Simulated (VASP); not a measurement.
# CaMgCr4: convergence with the SCF solver and precision settings, part 5 of 5

Aim: find what the SCF solver and precision settings change for CaMgCr4, and what they cost. The series runs use LDA, on a cell relaxed with PBE. The cell is invented: it takes the structure of a Materials Project entry for CaMgNi4 (space group 216 there), with some of its atoms replaced by other elements, volume scaled by an estimate. It may not be a known or stable phase.

VASP 6.6.1, plane waves and PAW; the level of theory is named at each step.

Still holding for the runs below: The k-mesh is coarse for a metal.

So far. Step 13 (Precision settings: PREC = Low): The series starts at -7.0984 eV an atom and -8.69 GPa, after 17 cycles in 50 s. Step 14 (Precision settings: PREC = Medium): Against the first of the series the energy moves by +0.75 meV an atom and the pressure by +0.02 GPa, after 17 cycles in 50 s.

## 15. Precision settings: PREC = Normal

Level of this step: LDA, spin-polarised from a ferromagnetic start; plane waves and PAW (Cr_pv, Ca_sv, Mg); invented cell (VASP).

Contents of INCAR:

```
SYSTEM = CaMgCr4
PREC = Normal
ENCUT = 400
EDIFF = 1E-06
NELM = 100
ISMEAR = -1
SIGMA = 0.05
LREAL = .FALSE.
ALGO = Normal
GGA = CA
NBANDS = 40
ISPIN = 2
MAGMOM = 3 3 3 3 0 0
LMAXMIX = 4
LORBIT = 11
LWAVE = .FALSE.
LCHARG = .FALSE.
KPAR = 2
ISIF = 2
```

Contents of POSCAR:

```
CaMgCr4
1.0
    0.0000000000      3.5872913546      3.5872913546
    3.5872913546      0.0000000000      3.5872913546
    3.5872913546      3.5872913546      0.0000000000
Cr Ca Mg
4 1 1
Direct
    0.6281478575      0.1239507142      0.1239507142
    0.1239507142      0.1239507142      0.1239507142
    0.1239507142      0.1239507142      0.6281478575
    0.1239507142      0.6281478575      0.1239507142
    0.5000000000      0.5000000000      0.5000000000
    0.7500000000      0.7500000000      0.7500000000
```

Contents of KPOINTS:

```
Automatic mesh
0
Gamma
6 6 6
0 0 0
```

PAW data sets: Cr_pv, Ca_sv and Mg (PBE family, release 64).

On the command line:

```console
> mpirun -np 2 vasp_std
```

The log of the run:

```text
[... set-up lines as in an earlier step ...]
 entering main loop
       N       E                     dE             d eps       ncg     rms          rms(c)
DAV:   1     0.655926064444E+03    0.65593E+03   -0.29200E+04  2600   0.139E+03
DAV:   2    -0.814533053062E+01   -0.66407E+03   -0.64534E+03  2576   0.476E+02
DAV:   3    -0.460379184303E+02   -0.37893E+02   -0.36282E+02  4088   0.118E+02
DAV:   4    -0.477899620788E+02   -0.17520E+01   -0.17423E+01  3808   0.187E+01
[...]
DAV:  15    -0.426303684409E+02   -0.31240E-04   -0.40799E-05  3120   0.272E-02    0.165E-02
DAV:  16    -0.426303740022E+02   -0.55612E-05   -0.87991E-06  2896   0.135E-02    0.527E-03
DAV:  17    -0.426303744385E+02   -0.43630E-06   -0.65690E-07  1376   0.485E-03
   1 F= -.42630374E+02 E0= -.42586286E+02  d E =-.881760E-01  mag=     0.0012
```

Wall time 44 s (2 MPI ranks of Intel Xeon Platinum 8488C (Sapphire Rapids), shared host); peak memory 0.36 GiB; 84 s of CPU time.

Parts of OUTCAR (step 15):

```text
  Total       -5.0038919     -5.0038919     -5.0038919      0.0000000      0.0000000      0.0000000
  in kB      -86.8337492    -86.8337492    -86.8337492      0.0000000      0.0000000      0.0000000
  external PRESSURE =     -86.8337492 kB  Pullay stress =       0.0000000 kB

 POSITION                                       TOTAL-FORCE (eV/Angst)
 -----------------------------------------------------------------------------------
      0.88929      2.69800      2.69800         0.053877     -0.053877     -0.053877
      0.88929      0.88929      0.88929         0.053877      0.053877      0.053877
      2.69800      2.69800      0.88929        -0.053877     -0.053877      0.053877
      2.69800      0.88929      2.69800        -0.053877      0.053877     -0.053877
      3.58729      3.58729      3.58729         0.000000      0.000000      0.000000
      5.38094      5.38094      5.38094         0.000000      0.000000      0.000000
 -----------------------------------------------------------------------------------
    total drift:                                0.000000      0.000000      0.000000

  FREE ENERGIE OF THE ION-ELECTRON SYSTEM (eV)
  ---------------------------------------------------
  free  energy   TOTEN  =       -42.6303744385 eV

  energy  without entropy=      -42.5421984110  energy(sigma->0) =      -42.58628642

[... 3 parts as in an earlier step ...]

[... 1 further part left out ...]
[key lines of the parts left out:]
E-fermi :   6.4386
```

Against the first of the series the energy moves by +0.65 meV an atom and the pressure by +0.01 GPa, after 17 cycles in 44 s.

## 16. Precision settings: PREC = Single

Edit INCAR of step 15 so:

```diff
@@ -1,3 +1,3 @@
 SYSTEM = CaMgCr4
-PREC = Normal
+PREC = Single
 ENCUT = 400
```

POSCAR is that of step 15.

KPOINTS is that of step 15.

On the command line:

```console
> mpirun -np 2 vasp_std
```

The log of the run:

```text
[... set-up lines as in an earlier step ...]
 entering main loop
       N       E                     dE             d eps       ncg     rms          rms(c)
DAV:   1     0.655925014533E+03    0.65593E+03   -0.29200E+04  2600   0.139E+03
DAV:   2    -0.814627313136E+01   -0.66407E+03   -0.64534E+03  2576   0.476E+02
DAV:   3    -0.460388152017E+02   -0.37893E+02   -0.36282E+02  4088   0.118E+02
DAV:   4    -0.477908583181E+02   -0.17520E+01   -0.17423E+01  3808   0.187E+01
[...]
DAV:  15    -0.426315501563E+02   -0.31245E-04   -0.40807E-05  3136   0.272E-02    0.165E-02
DAV:  16    -0.426315557189E+02   -0.55626E-05   -0.88096E-06  2896   0.135E-02    0.527E-03
DAV:  17    -0.426315561564E+02   -0.43748E-06   -0.65734E-07  1376   0.485E-03
   1 F= -.42631556E+02 E0= -.42587468E+02  d E =-.881772E-01  mag=     0.0012
```

It took 85 s on 2 MPI ranks; peak memory 0.33 GiB.

OUTCAR, selected parts (step 16):

```text
  Total       -5.0421671     -5.0421671     -5.0421671      0.0000000     -0.0000000     -0.0000000
  in kB      -87.4979485    -87.4979485    -87.4979485      0.0000000     -0.0000000     -0.0000000
  external PRESSURE =     -87.4979485 kB  Pullay stress =       0.0000000 kB

 POSITION                                       TOTAL-FORCE (eV/Angst)
 -----------------------------------------------------------------------------------
      0.88929      2.69800      2.69800         0.058926     -0.058926     -0.058926
      0.88929      0.88929      0.88929         0.058926      0.058926      0.058926
      2.69800      2.69800      0.88929        -0.058926     -0.058926      0.058926
      2.69800      0.88929      2.69800        -0.058926      0.058926     -0.058926
      3.58729      3.58729      3.58729        -0.000000     -0.000000     -0.000000
      5.38094      5.38094      5.38094        -0.000000     -0.000000     -0.000000
 -----------------------------------------------------------------------------------
    total drift:                                0.000014      0.000014      0.000007

  FREE ENERGIE OF THE ION-ELECTRON SYSTEM (eV)
  ---------------------------------------------------
  free  energy   TOTEN  =       -42.6315561564 eV

  energy  without entropy=      -42.5433789799  energy(sigma->0) =      -42.58746757

[... 3 parts as in an earlier step ...]

[... 1 further part left out ...]
[key lines of the parts left out:]
E-fermi :   6.4386
```

Against the first of the series the energy moves by +0.45 meV an atom and the pressure by -0.06 GPa, after 17 cycles in 85 s.

## 17. Precision settings: PREC = Accurate

Edit INCAR of step 16 so:

```diff
@@ -1,3 +1,3 @@
 SYSTEM = CaMgCr4
-PREC = Single
+PREC = Accurate
 ENCUT = 400
```

POSCAR is that of step 16.

KPOINTS is that of step 16.

On the command line:

```console
> mpirun -np 2 vasp_std
```

The log of the run:

```text
[... set-up lines as in an earlier step ...]
 entering main loop
       N       E                     dE             d eps       ncg     rms          rms(c)
[... 17 cycles as in an earlier step ...]
   1 F= -.42630258E+02 E0= -.42586170E+02  d E =-.881760E-01  mag=     0.0012
```

Run time: 69 s. Hardware: 2 MPI ranks; peak memory 0.44 GiB; 2.1 min of CPU time.

From OUTCAR (step 17):

```text
[... 7 parts as in an earlier step ...]

[... 1 further part left out ...]
[key lines of the parts left out:]
E-fermi :   6.4386
```

Against the first of the series the energy moves by +0.66 meV an atom while the pressure stays within 0.01 GPa, after 17 cycles in 69 s.

## 18. Precision settings: LREAL = Auto

Edit INCAR of step 17 so:

```diff
@@ -7,3 +7,3 @@
 SIGMA = 0.05
-LREAL = .FALSE.
+LREAL = Auto
 ALGO = Normal
```

POSCAR is that of step 17.

KPOINTS is that of step 17.

On the command line:

```console
> mpirun -np 2 vasp_std
```

The log of the run:

```text
[banner, memory and clock lines left out]
running    2 mpi-ranks, on    1 nodes
[...]
|                                                                             |
|               ----> ADVICE to this user running VASP <----                  |
|                                                                             |
|     You have a (more or less) 'small supercell' and for smaller cells       |
|     it is recommended to use the reciprocal-space projection scheme!        |
|     The real-space optimization is not efficient for small cells and it     |
|     is also less accurate ...                                               |
|     Therefore, set LREAL=.FALSE. in the INCAR file.                         |
|                                                                             |

 [... a notice as in an earlier step ...]

 LDA part: xc-table for (Slater(with rela. corr.)+CA(PZ))
 , standard interpolation
 POSCAR, INCAR and KPOINTS ok, starting setup
[...]
entering main loop
       N       E                     dE             d eps       ncg     rms          rms(c)
DAV:   1     0.655925891304E+03    0.65593E+03   -0.29200E+04  2600   0.139E+03
DAV:   2    -0.814612992660E+01   -0.66407E+03   -0.64534E+03  2576   0.476E+02
DAV:   3    -0.460390632136E+02   -0.37893E+02   -0.36282E+02  4088   0.118E+02
DAV:   4    -0.477911713675E+02   -0.17521E+01   -0.17424E+01  3808   0.187E+01
[...]
DAV:  15    -0.426310596934E+02   -0.31275E-04   -0.40854E-05  3120   0.272E-02    0.165E-02
DAV:  16    -0.426310652584E+02   -0.55649E-05   -0.88079E-06  2904   0.135E-02    0.527E-03
DAV:  17    -0.426310656946E+02   -0.43630E-06   -0.65756E-07  1376   0.486E-03
   1 F= -.42631066E+02 E0= -.42586976E+02  d E =-.881786E-01  mag=     0.0012
```

Elapsed: 2.9 min, on 2 MPI ranks; peak memory 0.42 GiB.

OUTCAR, selected parts (step 18):

```text
  Total       -5.0051534     -5.0051534     -5.0051534      0.0000000      0.0000000     -0.0000000
  in kB      -86.8556411    -86.8556411    -86.8556411      0.0000000      0.0000000     -0.0000000
  external PRESSURE =     -86.8556411 kB  Pullay stress =       0.0000000 kB

 POSITION                                       TOTAL-FORCE (eV/Angst)
 -----------------------------------------------------------------------------------
      0.88929      2.69800      2.69800         0.055452     -0.055452     -0.055452
      0.88929      0.88929      0.88929         0.055452      0.055452      0.055452
      2.69800      2.69800      0.88929        -0.055452     -0.055452      0.055452
      2.69800      0.88929      2.69800        -0.055452      0.055452     -0.055452
      3.58729      3.58729      3.58729        -0.000000     -0.000000     -0.000000
      5.38094      5.38094      5.38094        -0.000000     -0.000000     -0.000000
 -----------------------------------------------------------------------------------
    total drift:                               -0.000000     -0.000000     -0.000000

  FREE ENERGIE OF THE ION-ELECTRON SYSTEM (eV)
  ---------------------------------------------------
  free  energy   TOTEN  =       -42.6310656946 eV

  energy  without entropy=      -42.5428870623  energy(sigma->0) =      -42.58697638

[... 3 parts as in an earlier step ...]

[... 1 further part left out ...]
[key lines of the parts left out:]
E-fermi :   6.4385
```

Against PREC = Accurate, on which this run builds, the energy moves by -0.13 meV an atom while the pressure stays within 0.01 GPa, after 17 cycles in 2.9 min.

## 19. Precision settings: ADDGRID on

Edit INCAR of step 18 so:

```diff
@@ -7,3 +7,3 @@
 SIGMA = 0.05
-LREAL = Auto
+LREAL = .FALSE.
 ALGO = Normal
@@ -19 +19,2 @@
 ISIF = 2
+ADDGRID = .TRUE.
```

POSCAR is that of step 18.

KPOINTS is that of step 18.

On the command line:

```console
> mpirun -np 2 vasp_std
```

The log of the run:

```text
[... set-up lines as in an earlier step ...]
 entering main loop
       N       E                     dE             d eps       ncg     rms          rms(c)
DAV:   1     0.655926254444E+03    0.65593E+03   -0.29200E+04  2600   0.139E+03
DAV:   2    -0.814518526053E+01   -0.66407E+03   -0.64534E+03  2576   0.476E+02
DAV:   3    -0.460377821757E+02   -0.37893E+02   -0.36282E+02  4088   0.118E+02
DAV:   4    -0.477898280539E+02   -0.17520E+01   -0.17423E+01  3808   0.187E+01
[...]
DAV:  15    -0.426302139388E+02   -0.31239E-04   -0.40799E-05  3120   0.272E-02    0.165E-02
DAV:  16    -0.426302195002E+02   -0.55614E-05   -0.87979E-06  2904   0.135E-02    0.530E-03
DAV:  17    -0.426302199355E+02   -0.43525E-06   -0.65706E-07  1376   0.485E-03
   1 F= -.42630220E+02 E0= -.42586132E+02  d E =-.881760E-01  mag=     0.0012
```

The job ended after 1.9 min (2 MPI ranks; peak memory 0.62 GiB; 3.6 min of CPU time).

From OUTCAR (step 19):

```text
  Total       -5.0089794     -5.0089794     -5.0089794      0.0000000     -0.0000000      0.0000000
  in kB      -86.9220331    -86.9220331    -86.9220331      0.0000000     -0.0000000      0.0000000
  external PRESSURE =     -86.9220331 kB  Pullay stress =       0.0000000 kB

 POSITION                                       TOTAL-FORCE (eV/Angst)
 -----------------------------------------------------------------------------------
      0.88929      2.69800      2.69800         0.053937     -0.053937     -0.053937
      0.88929      0.88929      0.88929         0.053937      0.053937      0.053937
      2.69800      2.69800      0.88929        -0.053937     -0.053937      0.053937
      2.69800      0.88929      2.69800        -0.053937      0.053937     -0.053937
      3.58729      3.58729      3.58729        -0.000000      0.000000      0.000000
      5.38094      5.38094      5.38094         0.000000      0.000000      0.000000
 -----------------------------------------------------------------------------------
    total drift:                               -0.000001     -0.000001     -0.000001

  FREE ENERGIE OF THE ION-ELECTRON SYSTEM (eV)
  ---------------------------------------------------
  free  energy   TOTEN  =       -42.6302199355 eV

  energy  without entropy=      -42.5420439501  energy(sigma->0) =      -42.58613194

[... 3 parts as in an earlier step ...]

[... 1 further part left out ...]
[key lines of the parts left out:]
E-fermi :   6.4386
```

Against PREC = Accurate, on which this run builds, the energy moves by +0.01 meV an atom while the pressure stays within 0.01 GPa, after 17 cycles in 1.9 min.

## 20. Precision settings: LASPH on

Edit INCAR of step 19 so:

```diff
@@ -19,2 +19,2 @@
 ISIF = 2
-ADDGRID = .TRUE.
+LASPH = .TRUE.
```

POSCAR is that of step 19.

KPOINTS is that of step 19.

On the command line:

```console
> mpirun -np 2 vasp_std
```

The log of the run:

```text
[... set-up lines as in an earlier step ...]
 entering main loop
       N       E                     dE             d eps       ncg     rms          rms(c)
[... 1 cycle as in an earlier step ...]
DAV:   2    -0.814522102869E+01   -0.66407E+03   -0.64534E+03  2576   0.476E+02
DAV:   3    -0.460378154625E+02   -0.37893E+02   -0.36282E+02  4088   0.118E+02
DAV:   4    -0.477898607573E+02   -0.17520E+01   -0.17423E+01  3808   0.187E+01
DAV:   5    -0.478365028516E+02   -0.46642E-01   -0.46629E-01  3680   0.277E+00    0.340E+01
[...]
DAV:  15    -0.426302070692E+02   -0.31206E-04   -0.40751E-05  3120   0.272E-02    0.165E-02
DAV:  16    -0.426302126292E+02   -0.55600E-05   -0.87941E-06  2904   0.135E-02    0.526E-03
DAV:  17    -0.426302130652E+02   -0.43605E-06   -0.65733E-07  1368   0.486E-03
   1 F= -.42630213E+02 E0= -.42586127E+02  d E =-.881728E-01  mag=     0.0012
```

Wall time 72 s (2 MPI ranks); peak memory 0.44 GiB; 2.3 min of CPU time.

From OUTCAR (step 20):

```text
  Total       -5.0080652     -5.0080652     -5.0080652      0.0000000      0.0000000     -0.0000000
  in kB      -86.9061697    -86.9061697    -86.9061697      0.0000000      0.0000000     -0.0000000
  external PRESSURE =     -86.9061697 kB  Pullay stress =       0.0000000 kB

 POSITION                                       TOTAL-FORCE (eV/Angst)
 -----------------------------------------------------------------------------------
      0.88929      2.69800      2.69800         0.054363     -0.054363     -0.054363
      0.88929      0.88929      0.88929         0.054363      0.054363      0.054363
      2.69800      2.69800      0.88929        -0.054363     -0.054363      0.054363
      2.69800      0.88929      2.69800        -0.054363      0.054363     -0.054363
      3.58729      3.58729      3.58729        -0.000000     -0.000000     -0.000000
      5.38094      5.38094      5.38094        -0.000000     -0.000000      0.000000
 -----------------------------------------------------------------------------------
    total drift:                               -0.000000     -0.000000     -0.000000

  FREE ENERGIE OF THE ION-ELECTRON SYSTEM (eV)
  ---------------------------------------------------
  free  energy   TOTEN  =       -42.6302130652 eV

  energy  without entropy=      -42.5420402165  energy(sigma->0) =      -42.58612664

[... 3 parts as in an earlier step ...]

[... 1 further part left out ...]
[key lines of the parts left out:]
E-fermi :   6.4386
```

Against PREC = Accurate, on which this run builds, the energy moves by +0.01 meV an atom while the pressure stays within 0.01 GPa, after 17 cycles in 72 s.

## 21. The precision settings series as a table

This step: convergence of LDA results with the precision; plane waves and PAW; invented cell (VASP 6.6.1).

Derived from the runs above.

Differences are taken from the run with PREC = Normal. Results of the series, by row:

```
         setting     status  energy less the reference (meV/atom)  pressure (GPa)  largest force difference (meV/Å)  moment (μB)  SCF cycles  wall time (s)
      PREC = Low  converged                               -0.6455           -8.69                             4.261     0.004049          17             50
   PREC = Medium  converged                                0.1008          -8.668                             0.721     0.004034          17             50
   PREC = Normal  converged                                     0          -8.683                                 0      0.00404          17             44
   PREC = Single  converged                               -0.1969           -8.75                             5.049     0.004039          17             85
 PREC = Accurate  converged                               0.01937           -8.69                             0.464     0.004042          17             69
    LREAL = Auto  converged                                -0.115          -8.686                             1.575     0.004044          17          174.1
ADDGRID = .TRUE.  converged                               0.02575          -8.692                              0.06     0.004042          17            117
  LASPH = .TRUE.  converged                               0.02663          -8.691                             0.486     0.004038          17             72
```

## 22. Results

* fewest SCF cycles: ALGO = Normal (17)
* most SCF cycles among converged runs: IMIX = 1, AMIX = 0.2 (41)
* spread of the pressure over the SCF solver: 0.0356 GPa
* spread of the energy over the SCF solver: 5.1e-4 meV/atom
* spread of the pressure over the precision settings: 0.0818 GPa
* spread of the energy over the precision settings: 0.746 meV/atom

In words: All SCF solvers that converged agree within 0.05 meV an atom. No setting beats the 77 s of ALGO = Normal by a fifth or more; the slowest converged run is IMIX = 1, AMIX = 0.2, at 3.4 min. On a shared host such times are rough. Among the precision settings, PREC = Low moves the energy most against PREC = Accurate (-0.7 meV an atom), and PREC = Single the pressure (-0.06 GPa). The fastest converged run is PREC = Normal, at 44 s against 69 s; on a shared host such times are rough. LREAL = Auto is slower here: projection in real space pays only in large cells. LASPH acts on gradient terms inside the spheres, which LDA lacks, so this test can't show its weight. ALGO = Damped did not converge.

[Lines on the potential files, build, host, timing and source positions are cut from VASP's logs without a mark.]

[Logs are printed without paths, hosts, clocks, repeated set-up lines and the standing remarks that a program may print on its own settings, such as how far it seeks lower states.]

[Hosts, paths, dates, database ids (printed as entryN), source tags and the programs' standing remarks are cut or masked in the printed files.]

[A measured line is paired with the nearest computed mode of its activity, which favours agreement.]

[In band tables of VASP the shares of atoms and orbitals are scaled to a sum of 1 inside the atoms' spheres.]
